How far into the infrared can a black phosphorus detector see, and will a quick band calculation on a relaxed cell predict it? The cutoff is set by the direct gap of the bulk crystal.

## What was measured

The measured gap comes from "Mid-infrared ultrafast carrier dynamics in thin film black phosphorus" (2017, doi:10.1088/2053-1583/aa74ab). A mechanically exfoliated flake on glass was excited at 792 nm and its change in reflectivity followed at many probe wavelengths.

| quantity, as the paper describes it | measured | unit | conditions | method | source |
| --- | --- | --- | --- | --- | --- |
| gap: direct bulk band gap from transient reflectivity versus probe wavelength | ≈0.31 | eV | – | ultrafast mid-infrared pump-probe reflectivity | this paper |

The gap is placed at the peak of the zero-delay signal, close to 4000 nm. This is not a fitted absorption edge, and the carriers at that instant are not yet thermalised. The laser bandwidth limits the energy resolution to 20 meV. Transmission through a cluster of flakes is reported to agree, as are earlier theory and earlier infrared and electrical data. The authors infer that oxidation has doped the surface, but do not say that this shifts the gap. The main text gives neither the flake's thickness nor its temperature; the authors treat the gap as that of the bulk, and so does this comparison. The introduction cites around 0.35 eV, from measured and computed sources together.

A second peak lies about 40 meV lower. The authors consider an exciton or an acceptor state and favour the acceptor, because the signal decays much as it does at the band edge. Taking that peak as the edge instead would lower the gap to about 0.27 eV.

## The plan

Dispersion holds the layers together, so the cell and atoms were first relaxed with PBE+D3(BJ). Three band calculations in VASP 6.6.1 followed on that fixed cell. LDA and PBE are inexpensive and normally make gaps too small; r2SCAN was expected to open the gap somewhat. A hybrid functional or GW suits an absolute gap better, generally at far higher cost.

The LDA input fixes the geometry for all three. Note the third lattice vector, 4.182 Å, and the explicit k-points, which add a path through the symmetry points to the regular mesh.

The input:

```
=== INCAR ===
ALGO = Normal
EDIFF = 1E-6
ENCUT = 520
ISIF = 2
ISMEAR = 1
KPAR = 2
LASPH = T
LCHARG = F
LREAL = F
LWAVE = F
NELM = 80
PREC = Accurate
SIGMA = 0.1
=== KPOINTS ===
k-points
0
Gamma
  12 12 8
=== KPOINTS_OPT ===
explicit points
258
Reciprocal
 0.0000000000  0.0000000000  0.0000000000 1
 0.0196440079  0.0196440079  0.0000000000 1
 0.0392880159  0.0392880159  0.0000000000 1
 0.0589320238  0.0589320238  0.0000000000 1
 0.0785760317  0.0785760317  0.0000000000 1
 0.0982200397  0.0982200397  0.0000000000 1
[...]
=== POSCAR ===
P
1.0
    1.6572497251     -5.0955587484     -0.0000000000
    1.6572497251      5.0955587484      0.0000000000
    0.0000000000      0.0000000000      4.1823264244
  P
     4
Direct
     0.8939477505800166    0.1060522494199834    0.0730135991309592
     0.6060522494199834    0.3939477505800167    0.5730135991309593
     0.1060522494199834    0.8939477505800166    0.9269864008690407
     0.3939477505800167    0.6060522494199834    0.4269864008690408
=== PAW datasets ===
P (LDA set)
[the cell comes from an earlier relaxation]
```

Run as:

```
mpirun -np 2 vasp_std > vasp.out
```

What it prints ([...] marks what is left out):

```
--- OSZICAR ---
N       E                     dE             d eps       ncg     rms          rms(c)
[...]
DAV:  10    -0.241133853748E+02    0.13498E-04   -0.10727E-04  7418   0.620E-02    0.326E-02
DAV:  11    -0.241133847105E+02    0.66427E-06   -0.92829E-06  7628   0.235E-02
   1 F= -.24113385E+02 E0= -.24113398E+02  d E =0.395485E-04
--- OUTCAR ---
 The point group associated with its full space group is D_2h.
 Subroutine INISYM returns: Found  8 space group operations
 Found    215 irreducible k-points:
[...]
 Fermi energy:         7.2824788758
[...]
[levels in eV at the symmetry points, from vasprun.xml: bands up to no. 10 | those above; the bands overlap]
  Γ     3.2460   4.4169   4.6659   5.9162  |   8.2520   8.4895   9.1578
  A     2.5934   2.5934   5.1778   5.1778  |   9.3310   9.3310  11.3731
  A1    2.5934   2.5934   5.1778   5.1778  |   9.3310   9.3310  11.3731
  R     1.5380   1.5380   5.2338   5.2338  |   8.8549   8.8549  11.9402
  S     4.0831   4.0831   4.6513   4.6513  |   8.0611   8.0611   8.3322
  T     4.8975   4.8975   6.0281   6.0281  |   8.6014   8.6014   9.9885
  X     3.6574   4.0893   4.4510   5.1760  |   7.8171   7.9672   8.4586
  X1    3.6574   4.0893   4.4510   5.1760  |   7.8171   7.9672   8.4586
  Y     2.9656   5.1546   5.5226   6.9178  |   7.7815   7.9277   9.7222
  Z     4.2279   4.2279   6.4102   6.4102  |   8.7488   8.7488   9.5478
  valence top 7.5057, conduction bottom 7.2063 over the mesh and all further points
```

Time: 1.9 min of wall time (3.6 min of CPU time) on 2 MPI ranks of Intel Xeon Platinum 8559C (Emerald Rapids), shared host; peak memory 0.37 GiB.

The total energy has settled to within the requested 1E-6 eV. The decisive line is the last one: the valence top lies above the conduction bottom, so this is a semimetal. The PBE run changes only the functional and the dataset.

The input, as changes against the previous one (- removed, + added):

```diff
+INCAR: GGA = PE
-PAW: P (LDA set)
+PAW: P (PBE set)
```

Launched with:

```
mpirun -np 2 vasp_std > vasp.out
```

Output ([...] marks what is left out):

```
--- OSZICAR ---
N       E                     dE             d eps       ncg     rms          rms(c)
[...]
DAV:  11    -0.213793269169E+02   -0.76091E-05   -0.11590E-05  7682   0.293E-02    0.898E-03
DAV:  12    -0.213793273247E+02   -0.40778E-06   -0.49293E-07  4558   0.547E-03
   1 F= -.21379327E+02 E0= -.21379286E+02  d E =-.122530E-03
--- OUTCAR ---
 The point group associated with its full space group is D_2h.
 Subroutine INISYM returns: Found  8 space group operations
 Found    215 irreducible k-points:
[...]
 Fermi energy:         7.4279031698
[...]
[levels in eV at the symmetry points, from vasprun.xml: bands up to no. 10 | those above; the bands overlap]
  Γ     3.3142   4.5134   4.7374   6.0006  |   8.3805   8.6310   9.2970
  A     2.6679   2.6679   5.2561   5.2561  |   9.4686   9.4686  11.5284
  A1    2.6679   2.6679   5.2561   5.2561  |   9.4686   9.4686  11.5284
  R     1.6289   1.6289   5.3036   5.3036  |   9.0096   9.0096  12.0734
  S     4.1544   4.1544   4.7230   4.7230  |   8.2194   8.2194   8.4765
  T     4.9626   4.9626   6.1167   6.1167  |   8.7426   8.7426  10.1334
  X     3.7385   4.1441   4.5369   5.2495  |   7.9728   8.1033   8.6110
  X1    3.7385   4.1441   4.5369   5.2495  |   7.9728   8.1033   8.6110
  Y     3.0366   5.2205   5.6022   7.0683  |   7.8774   8.0372   9.8661
  Z     4.2944   4.2944   6.4886   6.4886  |   8.8807   8.8807   9.6646
  valence top 7.6344, conduction bottom 7.3571 over the mesh and all further points
```

The run used 2 min of wall time (3.7 min of CPU time) on 2 MPI ranks of Intel Xeon Platinum 8559C (Emerald Rapids), shared host; peak memory 0.39 GiB.

It ends in the same way. The bands overlap by 0.30 eV in LDA, 0.28 eV in PBE and 0.25 eV in r2SCAN.

## The comparison

The table takes the smallest vertical separation between the bands, wherever it occurs.

| quantity | level | computed | measured | computed − measured | CPU time in min (processor) |
| --- | --- | --- | --- | --- | --- |
| direct gap (optical against computed) (eV) | LDA at the PBE+D3(BJ) cell | 0.057 | ≈0.31 | −0.25 | 3.6 (Xeon 8559C) |
|  | PBE at the PBE+D3(BJ) cell | 0.063 |  | −0.25 | 3.7 (Xeon 8559C) |
|  | r2SCAN at the PBE+D3(BJ) cell | 0.038 |  | −0.27 | 14 (Xeon 8559C) |

All three values are far too small, whichever of the two reflectivity peaks is taken as the edge. The r2SCAN run cost nearly four times as much CPU time as PBE and did not mend this.

## Why it misses

The cell is the first suspect. Against the diffraction cell, a is almost unchanged, but the layer-stacking axis b shrinks from 10.48 to 10.19 Å and the armchair axis c from 4.379 to 4.182 Å, or 4.5 %. The volume is 7.2 % too small. Thermal expansion and zero-point motion account for only some tenths of a per cent per axis. The short P–P bonds keep their lengths, so the puckered layers have folded up rather than had their bonds squeezed. The leftover pressure is only about 0.01 GPa, so the relaxation did reach a balance. Still, the contraction seems large for this level, judged from memory, and a fault in the relaxation can't be excluded.

Such a contraction matters here. As a rough recollection, real black phosphorus loses its gap at 1 to 2 GPa, while reducing its volume by 7 % takes about 3 GPa.

The printed levels point the same way. The real band edge, as recalled, lies at the zone boundary along the stacking direction, the point labelled Y here. There the runs show a separation of 0.86 eV in LDA and 0.81 eV in PBE, yet the highest valence level lies elsewhere, on the line from Γ to Y. This pattern suggests that the valence and conduction states at Y have exchanged order. If so, the signed gap at Y is wrong by more than 1 eV, and the table understates the failure.

The tabled separations would then belong to places where the bands cross or nearly cross, and may partly reflect the spacing of the k-points. The smearing width of 0.1 eV also exceeds them. Tellingly, r2SCAN has the smallest overlap but also the smallest direct separation, so the row can't rank the functionals.

Their usual bias remains a second cause. At the measured cell PBE gives, again as a rough recollection, about 0.1 eV or less, itself a substantial shortfall. Spin–orbit coupling, lattice vibrations and bulk excitons, all absent from the runs, should matter only at the level of hundredths of an eV.

Ten levels at symmetry points could not be matched between functionals, differing by over 1 eV, and were left out of a level-by-level comparison not shown here. The gaps are found within each run and don't depend on the matching.

A PBE band run at the diffraction cell would separate the error of geometry from that of the functional.

## What the measurement can and can't decide

A direct gap near 0.3 eV is enough to reject the smallest direct gaps of all three calculations: neither the 20 meV resolution nor the choice of peak could rescue them. The overlap of the bands is a separate failure, since bands can overlap at different k-points while every direct separation stays open; it is wrong because black phosphorus is known to be a semiconductor. The measurement can't say which functional describes black phosphorus best, because all three were applied to the same over-compressed crystal.
